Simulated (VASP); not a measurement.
# TbP (Fm-3m) in VASP: single point with r2SCAN

Aim: the single point of TbP with r2SCAN.

Everything below comes from runs of VASP 6.6.1. Logs are shortened: lines on timing, memory, paths and dates and some standing lists are left out, and cuts for length are marked.

**1. The cell of the first run**

It takes space group Fm-3m (No. 225, cubic). Conventional cell: a = 5.688 Å, b = 5.688 Å, c = 5.688 Å, α = 90.00°, β = 90.00°, γ = 90.00°. Tb (site symmetry m-3m) has 6 P at 2.84 Å within 3.7 Å. Within 3.7 Å of P (site symmetry m-3m) lie 6 Tb at 2.84 Å.

**2. Single point, r2SCAN, collinear spin, ferromagnetic start**

Contents of POSCAR:

```
TbP
1.0
    0.0000000000      2.8440000000      2.8440000000
    2.8440000000      0.0000000000      2.8440000000
    2.8440000000      2.8440000000      0.0000000000
Tb P
1 1
Direct
    0.0000000000      0.0000000000      0.0000000000
    0.5000000000      0.5000000000      0.5000000000
```

Contents of INCAR.step1:

```
  PREC = Accurate
  ENCUT = 520
  ISMEAR = -1
  SIGMA = 0.05
  LREAL = F
  LASPH = T
  NELM = 150
  ISPIN = 2
  MAGMOM = 7.8 0
  LMAXMIX = 6
  NBANDS = 23
  GGA = PE
  ALGO = Normal
  EDIFF = 1E-4
  LWAVE = T
  LCHARG = F
```

Contents of INCAR.step2:

```
  PREC = Accurate
  ENCUT = 520
  EDIFF = 1E-6
  ISMEAR = -1
  SIGMA = 0.05
  LREAL = F
  LASPH = T
  NELM = 150
  ALGO = Normal
  ISIF = 2
  LWAVE = F
  LCHARG = F
  ISPIN = 2
  MAGMOM = 7.8 0
  LORBIT = 11
  LMAXMIX = 6
  METAGGA = R2SCAN
  LMIXTAU = T
  NBANDS = 23
  ISTART = 1
```

Contents of KPOINTS:

```
regular mesh
0
Gamma
  8 8 8
```

Potentials or basis: VASP PAW PBE potentials, release 64 (Tb, P).

The run is started by

```sh
> cat potpaw_PBE.64/Tb/POTCAR potpaw_PBE.64/P/POTCAR > POTCAR
> cp INCAR.step1 INCAR
> mpirun -np 1 vasp_std > vasp.out
> cp INCAR.step2 INCAR
> mpirun -np 1 vasp_std > vasp.out
```

OUTCAR:

```text
PREC = Accurate
   ENCUT = 520
   EDIFF = 1E-6
   ISMEAR = -1
   LREAL = F
   LASPH = T
   NELM = 150
   ISIF = 2
   ISPIN = 2
   LORBIT = 11
   METAGGA = R2SCAN
   ISTART = 1

 ion  position               nearest neighbor table
   1  0.000  0.000  0.000-   2 2.84   2 2.84   2 2.84   2 2.84   2 2.84   2 2.84
   2  0.500  0.500  0.500-   1 2.84   1 2.84   1 2.84   1 2.84   1 2.84   1 2.84

  LATTYP: Found a face centered cubic cell.
 ALAT       =     5.6880000000

  Lattice vectors:

 A1 = (   0.0000000000,   2.8440000000,   2.8440000000)
 A2 = (   2.8440000000,   0.0000000000,   2.8440000000)
 A3 = (   2.8440000000,   2.8440000000,   0.0000000000)

Analysis of symmetry for initial positions (statically):
=====================================================================
 Subroutine PRICEL returns:
 Original cell was already a primitive cell.

 Routine SETGRP: Setting up the symmetry group for a
 face centered cubic supercell.

 Subroutine GETGRP returns: Found 48 space group operations
 (whereof 48 operations were pure point group operations)
 out of a pool of 48 trial point group operations.

The static configuration has the point symmetry O_h .

Analysis of symmetry for dynamics (positions and initial velocities):
=====================================================================
 Subroutine PRICEL returns:
 Original cell was already a primitive cell.

 Routine SETGRP: Setting up the symmetry group for a
 face centered cubic supercell.

 Subroutine GETGRP returns: Found 48 space group operations
 (whereof 48 operations were pure point group operations)
 out of a pool of 48 trial point group operations.

The dynamic configuration has the point symmetry O_h .

Analysis of structural, dynamic, and magnetic symmetry:
=====================================================================
 Subroutine PRICEL returns:
 Original cell was already a primitive cell.

 Routine SETGRP: Setting up the symmetry group for a
 face centered cubic supercell.

 Subroutine GETGRP returns: Found 48 space group operations
 (whereof 48 operations were pure point group operations)
 out of a pool of 48 trial point group operations.

The overall configuration has the point symmetry O_h .

 Subroutine INISYM returns: Found 48 space group operations
 (whereof 48 operations are pure point group operations),
 and found     1 'primitive' translations

----------------------------------------------------------------------------------------

                                     Primitive cell

  volume of cell :      46.0065

  direct lattice vectors                    reciprocal lattice vectors
     0.000000000  2.844000000  2.844000000    -0.175808720  0.175808720  0.175808720
     2.844000000  0.000000000  2.844000000     0.175808720 -0.175808720  0.175808720
     2.844000000  2.844000000  0.000000000     0.175808720  0.175808720 -0.175808720

  length of vectors
     4.022023371  4.022023371  4.022023371     0.304509636  0.304509636  0.304509636

  position of ions in fractional coordinates (direct lattice)
     0.000000000  0.000000000  0.000000000
     0.500000000  0.500000000  0.500000000

  ion indices of the primitive-cell ions
   primitive index   ion index
                 1           1
                 2           2

----------------------------------------------------------------------------------------

 KPOINTS: regular mesh

Automatic generation of k-mesh.
 Grid dimensions read from file:
 generate k-points for:    8    8    8

 Generating k-lattice:

  Cartesian coordinates                     Fractional coordinates (reciprocal lattice)
    -0.021976090  0.021976090  0.021976090     0.125000000  0.000000000  0.000000000
     0.021976090 -0.021976090  0.021976090     0.000000000  0.125000000  0.000000000
     0.021976090  0.021976090 -0.021976090     0.000000000  0.000000000  0.125000000

  Length of vectors
     0.038063704  0.038063704  0.038063704

  Shift w.r.t. Gamma in fractional coordinates (k-lattice)
     0.000000000  0.000000000  0.000000000

 Subroutine IBZKPT returns following result:
 ===========================================

 Found     29 irreducible k-points:

 Following reciprocal coordinates:
            Coordinates               Weight
  0.000000  0.000000  0.000000      1.000000
  0.125000  0.000000  0.000000      8.000000
  0.250000  0.000000  0.000000      8.000000
  0.375000  0.000000  0.000000      8.000000
  0.500000  0.000000  0.000000      4.000000
  0.125000  0.125000  0.000000      6.000000
[... 16 lines left out ...]
  0.500000  0.250000  0.125000     48.000000
 -0.375000  0.250000  0.125000     24.000000
 [... further k-points ...]
   k-points           NKPTS =     29   k-points in BZ     NKDIM =     29   number of bands    NBANDS=     23
   number of dos      NEDOS =    301   number of ions     NIONS =      2
   total plane-waves  NPLWV =  27000
   dimension x,y,z NGX =    30 NGY =   30 NGZ =   30
   dimension x,y,z NGXF=    60 NGYF=   60 NGZF=   60
   ions per type =               1   1
   NGX,Y,Z   is equivalent  to a cutoff of  12.40, 12.40, 12.40 a.u.
   NGXF,Y,Z  is equivalent  to a cutoff of  24.80, 24.80, 24.80 a.u.
 SYSTEM =  unknown system
   PREC   = accura    normal or accurate (medium, high low for compatibility)
   ISTART =      1    job   : 0-new  1-cont  2-samecut
   ICHARG =      0    charge: 1-file 2-atom 10-const
   ISPIN  =      2    spin polarized calculation?
   LNONCOLLINEAR =      F non collinear calculations
   LSORBIT =      F    spin-orbit coupling
   LASPH  =      T    aspherical Exc in radial PAW
   ENCUT  =  520.0 eV  38.22 Ry    6.18 a.u.   7.48  7.48  7.48*2*pi/ulx,y,z
   NELM   =    150;   NELMIN=  2; NELMDL=  0     # of ELM steps
   EDIFF  = 0.1E-05   stopping-criterion for ELM
   LREAL  =      F    real-space projection
[... 7 lines left out ...]
   TEBEG  =    0.0;   TEEND  =   0.0 temperature during run
   PSTRESS=    0.0 pullay stress
   NELECT =      24.0000    total number of electrons
   NUPDOWN=      -1.0000    fix difference up-down
   EMIN   =  10.00;   EMAX   =-10.00  energy-range for DOS
   EFERMI =   0.00;   METHOD = LEGACY
   ISMEAR =    -1;   SIGMA  =   0.05  broadening in eV -4-tet -1-fermi 0-gaus
   EFERMI_NEDOS =   21; number of points for ismear=-14 and -15
   IALGO  =     38    algorithm
   IMIX   =      4    mixing-type and parameters
     AMIX     =   0.40;   BMIX     =  1.00
     AMIX_MAG =   1.60;   BMIX_MAG =  1.00
  volume/ion in A,a.u.               =      23.00       155.23
  Fermi-wavevector in a.u.,A,eV,Ry     =   1.317869  2.490412 23.630317  1.736779
  Thomas-Fermi vector in A             =   2.447880
   LORBIT       =     11    0 simple, 1 ext, 2 COOP (PROOUT), +10 PAW based schemes
   METAGGA = R2SCAN    functional components
   LHFCALC =     F    Hartree Fock is set to
   AEXX    =    0.0000 exact exchange contribution
   IVDW    =     0    specifies the selected vdW correction
   LEPSILON=     F    determine dielectric tensor
   LRPA    =     F    only Hartree local field effects (RPA)
 spin polarized calculation
  energy-cutoff  :      520.00
  volume of cell :       46.01
 maximum number of plane-waves:      1254
 NGX is ok and might be reduce to    30
   NGX = 15   NGY = 15   NGZ = 15

 number of electron      24.0000009 magnetization       6.0092362

 Free energy of the ion-electron system (eV)
  ---------------------------------------------------
  ext. energy  EPLUGINS =         0.00000000
  ---------------------------------------------------
  free energy    TOTEN  =       -51.66991144 eV

  energy without entropy =      -51.66664655  energy(sigma->0) =      -51.66827900

 E-fermi :   4.0973     XC(G=0): -11.0233

 val. band max:        4.0856507193   @ k =   0.5000   0.5000   0.0000
 cond. band min:       4.3770512980   @ k =   0.3750   0.3750   0.0000
 fundamental gap:      0.2914005787
 Fermi energy:         4.0972568448

 spin component 1

 k-point     1 :       0.0000    0.0000    0.0000
  band No.  band energies     occupation
      1     -43.6495      1.00000
      2     -19.3826      1.00000
      3     -19.3824      1.00000
      4     -19.3823      1.00000
      5      -6.7814      1.00000
      6      -1.0689      1.00000
[... 15 lines left out ...]
     22      13.2474      0.00000
     23      18.7427      0.00000

 k-point     2 :       0.1250    0.0000    0.0000
  band No.  band energies     occupation
      1     -43.6476      1.00000
      2     -19.4247      1.00000
      3     -19.3864      1.00000
      4     -19.3862      1.00000
      5      -6.5739      1.00000
      6      -1.0714      1.00000
[... 564 lines left out ...]
 k-point    24 :      -0.3750    0.2500    0.1250
  band No.  band energies     occupation
      1     -43.6345      1.00000
      2     -19.6146      1.00000
      3     -19.4747      1.00000
      4     -19.4316      1.00000
      5      -5.2126      1.00000
      6      -1.0095      1.00000
[... 15 lines left out ...]
     22      14.2645      0.00000
     23      14.3006      0.00000

 [... further k-points ...]

 spin component 2

 k-point     1 :       0.0000    0.0000    0.0000
  band No.  band energies     occupation
      1     -40.3905      1.00000
      2     -17.1472      1.00000
      3     -17.1465      1.00000
      4     -17.1464      1.00000
      5      -6.7110      1.00000
      6       3.6744      0.99979
[... 15 lines left out ...]
     22      13.4856      0.00000
     23      19.3427      0.00000

 k-point     2 :       0.1250    0.0000    0.0000
  band No.  band energies     occupation
      1     -40.3878      1.00000
      2     -17.2070      1.00000
      3     -17.1518      1.00000
      4     -17.1513      1.00000
      5      -6.4934      1.00000
      6       3.0183      1.00000
[... 564 lines left out ...]
 k-point    24 :      -0.3750    0.2500    0.1250
  band No.  band energies     occupation
      1     -40.3690      1.00000
      2     -17.4685      1.00000
      3     -17.2699      1.00000
      4     -17.2111      1.00000
      5      -5.1541      1.00000
      6       0.5679      1.00000
[... 15 lines left out ...]
     22      14.7630      0.00000
     23      15.0170      0.00000

 [... further k-points ...]

------------------------ aborting loop because EDIFF is reached ----------------------------------------

  FORCE on cell =-STRESS in cart. coord.  units (eV):
  Direction    XX          YY          ZZ          XY          YZ          ZX
  --------------------------------------------------------------------------------------
  -------------------------------------------------------------------------------------
  Total        0.1288349      0.1288349      0.1288349     -0.0000000     -0.0000000     -0.0000000
  in kB        4.4866822      4.4866822      4.4866822     -0.0000000     -0.0000000     -0.0000000
  external PRESSURE =       4.4866822 kB  Pullay stress =       0.0000000 kB

 VOLUME and BASIS-vectors are now :
 -----------------------------------------------------------------------------
  energy-cutoff  :      520.00
  volume of cell :       46.01
      direct lattice vectors                 reciprocal lattice vectors
     0.000000000  2.844000000  2.844000000    -0.175808720  0.175808720  0.175808720
     2.844000000  0.000000000  2.844000000     0.175808720 -0.175808720  0.175808720
     2.844000000  2.844000000  0.000000000     0.175808720  0.175808720 -0.175808720

 POSITION                                       TOTAL-FORCE (eV/Angst)
 -----------------------------------------------------------------------------------
      0.00000      0.00000      0.00000        -0.000000     -0.000000      0.000000
      2.84400      2.84400      2.84400         0.000000      0.000000     -0.000000
 -----------------------------------------------------------------------------------
    total drift:                               -0.000000      0.000000      0.000000

  FREE ENERGIE OF THE ION-ELECTRON SYSTEM (eV)
  ---------------------------------------------------
  free  energy   TOTEN  =       -51.6699114410 eV

  energy  without entropy=      -51.6666465536  energy(sigma->0) =      -51.66827900

 total charge

# of ion       s       p       d       f       tot
--------------------------------------------------
    1        2.038   5.655   0.507   7.989  16.189
    2        1.018   1.586   0.000   0.000   2.605
--------------------------------------------------
tot          3.056   7.242   0.507   7.989  18.794

 magnetization (x)

# of ion       s       p       d       f       tot
--------------------------------------------------
    1       -0.011  -0.080   0.073   5.864   5.845
    2       -0.009  -0.044   0.000   0.000  -0.053
--------------------------------------------------
tot         -0.020  -0.125   0.073   5.864   5.792
```

Wall time 14 min (1 thread of Oxide Virtual Turin-like, shared host); peak memory 0.21 GiB.

Results:

| Quantity | Value |
| --- | --- |
| Free energy | -51.6699 eV |
| Pressure | 0.4 GPa |
| Band gap on the k mesh | zero (filled and empty bands overlap) |
| Net moment | 6.01 μB per cell |
| Site moments | Tb +5.84; P -0.05 μB |
| Valence electrons inside the program's atomic spheres | Tb 16.19; P 2.60 |

Levels at points of the mesh, in eV from the Fermi level:
Spin up:
```csv
k point,band 13,band 14,band 15,band 16,band 17,band 18
"(0.00, 0.00, 0.00)",0.57,0.57,0.57,1.63,1.63,1.63
"(0.50, 0.00, 0.00)",-3.81,-2.27,-2.27,4.58,4.58,4.58
"(0.50, 0.50, 0.00)",-2.60,-0.56,-0.56,-0.40,3.38,4.74
```
Spin down:
```csv
k point,band 7,band 8,band 9,band 10,band 11,band 12
"(0.00, 0.00, 0.00)",-0.42,-0.42,-0.34,2.07,2.07,2.07
"(0.50, 0.00, 0.00)",-2.06,-2.06,-0.26,1.04,1.08,1.08
"(0.50, 0.50, 0.00)",-0.85,-0.85,-0.21,-0.01,1.08,1.31
```

Caveat: the magnetic or orbital state may not be the lowest; the PAW data sets were made with another functional, which shifts forces and pressure a little; spin-orbit coupling is left out, which moves the levels of the heavy elements; semilocal functionals describe open f shells poorly, which spoils levels, moments and volumes. The state reached can hang on the start; a lower one may exist.

The gap in the log of VASP goes by the Fermi energy; the results here count the filled bands.